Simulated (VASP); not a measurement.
# LaCuNi4 (P-6m2) in VASP: relaxation of cell and atoms with LDA+U

Aim: the relaxation of cell and atoms of LaCuNi4 with LDA+U.

Everything below comes from runs of VASP 6.6.1. Logs are shortened: lines on timing, memory, paths and dates and some standing lists are left out, and cuts for length are marked.

## (1) The cell of the first run

The structure is hexagonal, space group P-6m2 (No. 187). The conventional cell has a = 4.992 Å, b = 4.992 Å, c = 3.940 Å, α = 90.00°, β = 90.00°, γ = 120.00°. Within 4.0 Å of La (site symmetry -6m2) lie 3 Cu at 2.88 Å and 15 Ni at 2.88 to 3.18 Å and 2 La at 3.94 Å. Cu (site symmetry -6m2) has 9 Ni at 2.45 to 2.88 Å and 3 La at 2.88 Å within 3.2 Å. Within 3.2 Å of Ni (site symmetry -6m2) lie 6 Ni at 2.44 Å and 3 Cu at 2.88 Å and 3 La at 2.88 Å. Ni (site symmetry mm2) has 6 Ni at 2.44 to 2.51 Å and 2 Cu at 2.45 Å and 4 La at 3.18 Å within 3.2 Å.

## (2) Relaxation of cell and atoms, LDA+U, collinear spin, ferromagnetic start

INCAR reads:

```
SYSTEM = LaCuNi4
PREC = Accurate ; ENCUT = 600
EDIFF = 1E-6 ; ISMEAR = 0
SIGMA = 0.1 ; LREAL = .False.
LASPH = .True. ; NELM = 150
ALGO = Normal ; ISIF = 3
LWAVE = .False. ; LCHARG = .False.
ISPIN = 2 ; MAGMOM = 0 0 2 2 2 2
LORBIT = 11 ; LMAXMIX = 6
LDAU = .True. ; LDAUTYPE = 2
LDAUL = -1 2 2 ; LDAUU = 0 4 6.2
LDAUJ = 0 0 0 ; LDAUPRINT = 1
IBRION = 2 ; NSW = 80
EDIFFG = -0.005 ; KPAR = 4
```

KPOINTS reads:

```
regular mesh
0
Gamma
  9 9 8
  0 0 0
```

POSCAR reads:

```
LaCuNi4
1.0
    4.9923574773      0.0000000000      0.0000000000
   -2.4961787386      4.3235084001      0.0000000000
    0.0000000000      0.0000000000      3.9397182400
La Cu Ni
1 1 4
Direct
    0.6666666700      0.3333333300      0.0000000000
    0.0000000000      0.0000000000      0.0000000000
    0.3333333300      0.6666666700      0.0000000000
    0.6647169700      0.8323584800      0.5000000000
    0.1676415200      0.8323584800      0.5000000000
    0.1676415200      0.3352830300      0.5000000000
```

Potentials or basis: VASP PAW LDA potentials, release 64 (La, Cu, Ni).

The run is started by

```sh
> cat potpaw_LDA.64/La/POTCAR potpaw_LDA.64/Cu/POTCAR potpaw_LDA.64/Ni/POTCAR > POTCAR
> mpirun -np 4 vasp_std > vasp.out
```

OUTCAR:

```text
SYSTEM = LaCuNi4
   PREC = Accurate
   ENCUT = 600
   EDIFF = 1E-6
   ISMEAR = 0
   LREAL = .False.
   LASPH = .True.
   NELM = 150
   ISIF = 3
   ISPIN = 2
   LORBIT = 11
   IBRION = 2
   NSW = 80
   EDIFFG = -0.005

 ion  position               nearest neighbor table
   1  0.667  0.333  0.000-   2 2.88   3 2.88   3 2.88   2 2.88   2 2.88   3 2.88   4 3.18   4 3.18
                             4 3.18   4 3.18   6 3.18   6 3.18   6 3.18   6 3.18   5 3.18   5 3.18
   2  0.000  0.000  0.000-   6 2.45   6 2.45   4 2.45   4 2.45   5 2.45   5 2.45   1 2.88   3 2.88
                             3 2.88   1 2.88   1 2.88   3 2.88
   3  0.333  0.667  0.000-   5 2.44   5 2.44   6 2.44   6 2.44   4 2.44   4 2.44   2 2.88   1 2.88
                             1 2.88   2 2.88   2 2.88   1 2.88
   4  0.665  0.832  0.500-   3 2.44   3 2.44   2 2.45   2 2.45   5 2.48   6 2.48   5 2.51   6 2.51
                             1 3.18   1 3.18   1 3.18   1 3.18
   5  0.168  0.832  0.500-   3 2.44   3 2.44   2 2.45   2 2.45   6 2.48   4 2.48   6 2.51   4 2.51
                             1 3.18   1 3.18   1 3.18   1 3.18
   6  0.168  0.335  0.500-   3 2.44   3 2.44   2 2.45   2 2.45   5 2.48   4 2.48   5 2.51   4 2.51
                             1 3.18   1 3.18   1 3.18   1 3.18

  LATTYP: Found a hexagonal cell.
 ALAT       =     4.9923574773
 C/A-ratio  =     0.7891498672

  Lattice vectors:

 A1 = (   4.9923574773,   0.0000000000,   0.0000000000)
 A2 = (  -2.4961787386,   4.3235084001,   0.0000000000)
 A3 = (   0.0000000000,   0.0000000000,   3.9397182400)

Analysis of symmetry for initial positions (statically):
=====================================================================
 Subroutine PRICEL returns:
 Original cell was already a primitive cell.

 Routine SETGRP: Setting up the symmetry group for a
 hexagonal supercell.

 Subroutine GETGRP returns: Found 12 space group operations
 (whereof 12 operations were pure point group operations)
 out of a pool of 24 trial point group operations.

The static configuration has the point symmetry D_3h.

Analysis of symmetry for dynamics (positions and initial velocities):
=====================================================================
 Subroutine PRICEL returns:
 Original cell was already a primitive cell.

 Routine SETGRP: Setting up the symmetry group for a
 hexagonal supercell.

 Subroutine GETGRP returns: Found 12 space group operations
 (whereof 12 operations were pure point group operations)
[... 173 lines left out ...]
  ---------------------------------------------------
  ext. energy  EPLUGINS =         0.00000000
  ---------------------------------------------------
  free energy    TOTEN  =       -21.72491364 eV

  energy without entropy =      -21.70043254  energy(sigma->0) =      -21.71267309

------------------------ aborting loop because EDIFF is reached ----------------------------------------

  FORCE on cell =-STRESS in cart. coord.  units (eV):
  Direction    XX          YY          ZZ          XY          YZ          ZX
  --------------------------------------------------------------------------------------
  -------------------------------------------------------------------------------------
  Total       -7.7140561     -7.7140561     -8.2458868     -0.0000000     -0.0000000     -0.0000000
  in kB     -145.3403586   -145.3403586   -155.3605694     -0.0000000     -0.0000000     -0.0000000
  external PRESSURE =    -148.6804289 kB  Pullay stress =       0.0000000 kB
[... 27 lines left out ...]
--------------------------------------- Ionic step        2  -------------------------------------------

 number of electron      61.9999996 magnetization       0.1395548

 E-fermi :  10.8921     XC(G=0): -13.5433

 val. band max:       10.8896551786   @ k =   0.1111   0.1111   0.5000
 cond. band min:      10.9019227582   @ k =   0.2222  -0.0000   0.5000
 fundamental gap:      0.0122675796
 Fermi energy:        10.8920934626

 spin component 1

 k-point     1 :       0.0000    0.0000    0.0000
  band No.  band energies     occupation
      1     -20.5709      1.00000
      2      -4.7814      1.00000
      3      -4.7814      1.00000
      4      -4.0372      1.00000
      5       3.2589      1.00000
      6       5.1433      1.00000
[... 2182 lines left out ...]
  FREE ENERGIE OF THE ION-ELECTRON SYSTEM (eV)
  ---------------------------------------------------
  free  energy   TOTEN  =       -22.2627491484 eV

  energy  without entropy=      -22.2491509395  energy(sigma->0) =      -22.25595004

[... ionic steps 4 to 7 ...]

--------------------------------------- Ionic step        8  -------------------------------------------

 number of electron      62.0000008 magnetization      -0.0008089

------------------------ aborting loop because EDIFF is reached ----------------------------------------
[... 240 lines left out ...]
--------------------------------------- Ionic step       10  -------------------------------------------

 number of electron      62.0000008 magnetization      -0.0011605

 Free energy of the ion-electron system (eV)
  ---------------------------------------------------
  ext. energy  EPLUGINS =         0.00000000
  ---------------------------------------------------
  free energy    TOTEN  =       -22.26417117 eV

  energy without entropy =      -22.25053549  energy(sigma->0) =      -22.25735333

 E-fermi :   9.8217     XC(G=0): -13.1325

 val. band max:        9.8207683102   @ k =   0.3333   0.1111   0.5000
 cond. band min:       9.8764603570   @ k =   0.1111  -0.0000   0.2500
 fundamental gap:      0.0556920468
 Fermi energy:         9.8217391865

 spin component 1

 k-point     1 :       0.0000    0.0000    0.0000
  band No.  band energies     occupation
      1     -21.7093      1.00000
      2      -5.8093      1.00000
      3      -5.8093      1.00000
      4      -5.2368      1.00000
      5       2.5811      1.00000
      6       4.5988      1.00000
[... 2140 lines left out ...]
  FREE ENERGIE OF THE ION-ELECTRON SYSTEM (eV)
  ---------------------------------------------------
  free  energy   TOTEN  =       -22.2641711723 eV

  energy  without entropy=      -22.2505354926  energy(sigma->0) =      -22.25735333

 reached required accuracy - stopping structural energy minimisation

 total charge

# of ion       s       p       d       f       tot
--------------------------------------------------
    1        2.070   5.595   0.877   0.235   8.776
    2        0.562   0.423   9.323   0.000  10.309
    3        0.545   0.425   8.853   0.000   9.824
    4        0.540   0.427   8.801   0.000   9.768
    5        0.540   0.427   8.801   0.000   9.768
    6        0.540   0.427   8.801   0.000   9.768
--------------------------------------------------
tot          4.796   7.723  45.458   0.235  58.213

 magnetization (x)

# of ion       s       p       d       f       tot
--------------------------------------------------
    1        0.000   0.000   0.000   0.000   0.000
    2        0.000   0.000   0.000   0.000   0.000
    3       -0.000   0.000  -0.000   0.000  -0.000
    4        0.000   0.000  -0.000   0.000  -0.000
    5        0.000   0.000  -0.000   0.000  -0.000
    6        0.000   0.000  -0.000   0.000  -0.000
--------------------------------------------------
tot          0.000   0.000  -0.002   0.000  -0.001
```

OSZICAR:

```text
N       E                     dE             d eps       ncg     rms          rms(c)
DAV:   1     0.545718528487E+03    0.54572E+03   -0.28221E+04 10384   0.278E+03
DAV:   2     0.676434406084E+02   -0.47808E+03   -0.44466E+03 10656   0.417E+02
DAV:   3    -0.152044141672E+02   -0.82848E+02   -0.76228E+02 10056   0.210E+02
DAV:   4    -0.230830624022E+02   -0.78786E+01   -0.74966E+01 17976   0.578E+01
[... 186 lines left out ...]
DAV:   6    -0.222641860153E+02    0.10735E-04   -0.35043E-06  6584   0.420E-02    0.258E-02
DAV:   7    -0.222641718085E+02    0.14207E-04   -0.39503E-05 15825   0.852E-02    0.163E-02
DAV:   8    -0.222641708775E+02    0.93101E-06   -0.16707E-05 16457   0.388E-02    0.480E-03
DAV:   9    -0.222641711723E+02   -0.29482E-06   -0.17484E-06  7557   0.168E-02
  10 F= -.22264171E+02 E0= -.22257353E+02  d E =-.582186E-05  mag=    -0.0005
```

CONTCAR:

```text
LaCuNi4
   1.00000000000000
     4.7846217204007768   -0.0000000000023785   -0.0000000000000000
    -2.3923108601545287    4.1436039573539327   -0.0000000000000000
    -0.0000000000000000   -0.0000000000000000    3.7828614303227863
  La              Cu              Ni
     1     1     4
Direct
     0.6666666699999979    0.3333333300000021    1.0000000000000000
     0.0000000000000000    0.0000000000000000    1.0000000000000000
     0.3333333300000021    0.6666666699999979    1.0000000000000000
     0.6627277121470554    0.8313638510735308    0.5000000000000000
     0.1686361489264692    0.8313638510735303    0.5000000000000000
     0.1686361489264691    0.3372722878529451    0.5000000000000000

  0.00000000E+00  0.00000000E+00  0.00000000E+00
  0.00000000E+00  0.00000000E+00  0.00000000E+00
  0.00000000E+00  0.00000000E+00  0.00000000E+00
  0.00000000E+00  0.00000000E+00  0.00000000E+00
  0.00000000E+00  0.00000000E+00  0.00000000E+00
  0.00000000E+00  0.00000000E+00  0.00000000E+00
```

Wall time 61 min (4 MPI ranks of AMD EPYC 7R43 (Zen 3), shared host); peak memory 0.47 GiB.

What came out:

| Item | Value |
| --- | --- |
| Free energy | -22.2642 eV |
| Relaxed volume | 12.50 Å³/atom |
| Relaxed cell | a = 4.785 Å, b = 4.785 Å, c = 3.783 Å, α = 90.00°, β = 90.00°, γ = 120.00° |
| Space group after relaxing (to 0.1 Å) | P-6m2 (No. 187) |
| Energy gained by relaxing | 89.9 meV/atom |
| Ionic steps | 10 |
| Pressure after relaxing | 0.0 GPa |
| Band gap on the k mesh | zero (filled and empty bands overlap) |
| Net moment | 0.00 μB per cell |
| Valence electrons inside the program's atomic spheres | La 8.78; Cu 10.31; Ni 9.82, 9.77 (each value once) |

Forces in eV/Å, atoms in the order of the input:
```
La   0.000  0.000  0.000
Cu   0.000  0.000  0.000
Ni   0.000  0.000  0.000
Ni   0.002  0.001  0.000
Ni  -0.002  0.001  0.000
Ni   0.000 -0.002  0.000
```

Step by step:
```
step  energy change (eV)  largest force (eV/Å)  pressure (GPa)  volume (Å³)
   1              0.0000                0.1078          -14.87        85.04
   2             -0.3335                0.0240           13.74        69.85
   3             -0.5378                0.0915            0.04        74.98
   4             -0.5376                0.0936           -0.39        75.18
   5             -0.5390                0.0211           -0.33        75.15
   6             -0.5391                0.0078           -0.37        75.14
   7             -0.5391                0.0064            0.30        74.83
   8             -0.5392                0.0072            0.01        74.99
   9             -0.5393                0.0074            0.00        75.00
  10             -0.5393                0.0021           -0.04        75.00
```

Final structure:
```cif
data_structure
_symmetry_space_group_name_H-M 'P 1'
_symmetry_Int_Tables_number 1
_cell_length_a 4.7846
_cell_length_b 4.7846
_cell_length_c 3.7829
_cell_angle_alpha 90.000
_cell_angle_beta 90.000
_cell_angle_gamma 120.000
_cell_volume 75.00
loop_
_atom_site_label
_atom_site_type_symbol
_atom_site_fract_x
_atom_site_fract_y
_atom_site_fract_z
_atom_site_occupancy
La1 La 0.66667 0.33333 0.00000 1
Cu1 Cu 0.00000 0.00000 0.00000 1
Ni1 Ni 0.33333 0.66667 0.00000 1
Ni2 Ni 0.66273 0.83136 0.50000 1
Ni3 Ni 0.16864 0.83136 0.50000 1
Ni4 Ni 0.16864 0.33727 0.50000 1
```

Levels at points of the mesh, in eV from the Fermi level:
Spin up:
```
           k point  band 28  band 29  band 30  band 31  band 32  band 33  band 34  band 35
(0.00, 0.00, 0.00)    -0.18    -0.18     0.08     0.71     1.62     1.62     2.13     2.14
(0.00, 0.00, 0.50)    -0.91    -0.25    -0.25    -0.07    -0.07     0.08     0.85     0.85
```
Spin down:
```
           k point  band 27  band 28  band 29  band 30  band 31  band 32  band 33  band 34  band 35  band 36
(0.00, 0.00, 0.00)    -1.07    -0.19    -0.19     0.07     0.71     1.62     1.62     2.13     2.14     2.48
(0.00, 0.00, 0.50)    -0.92    -0.92    -0.25    -0.25    -0.07    -0.07     0.07     0.85     0.85     2.05
```

Eigenvalues of the final occupation matrices:
```
    site  spin  trace               eigenvalues
site 2 d     1   4.67  0.93 0.93 0.94 0.94 0.94
site 2 d     2   4.67  0.93 0.93 0.94 0.94 0.94
site 3 d     1   4.45  0.88 0.88 0.88 0.90 0.90
site 3 d     2   4.45  0.88 0.88 0.88 0.90 0.90
site 4 d     1   4.42  0.86 0.87 0.88 0.89 0.92
site 4 d     2   4.42  0.86 0.87 0.88 0.89 0.92
site 5 d     1   4.42  0.86 0.87 0.88 0.89 0.92
site 5 d     2   4.42  0.86 0.87 0.88 0.89 0.92
site 6 d     1   4.42  0.86 0.87 0.88 0.89 0.92
site 6 d     2   4.42  0.86 0.87 0.88 0.89 0.92
```

Caveat: spin-orbit coupling is left out, which moves the levels of the heavy elements; the U is typed as a test and isn't derived for this compound.
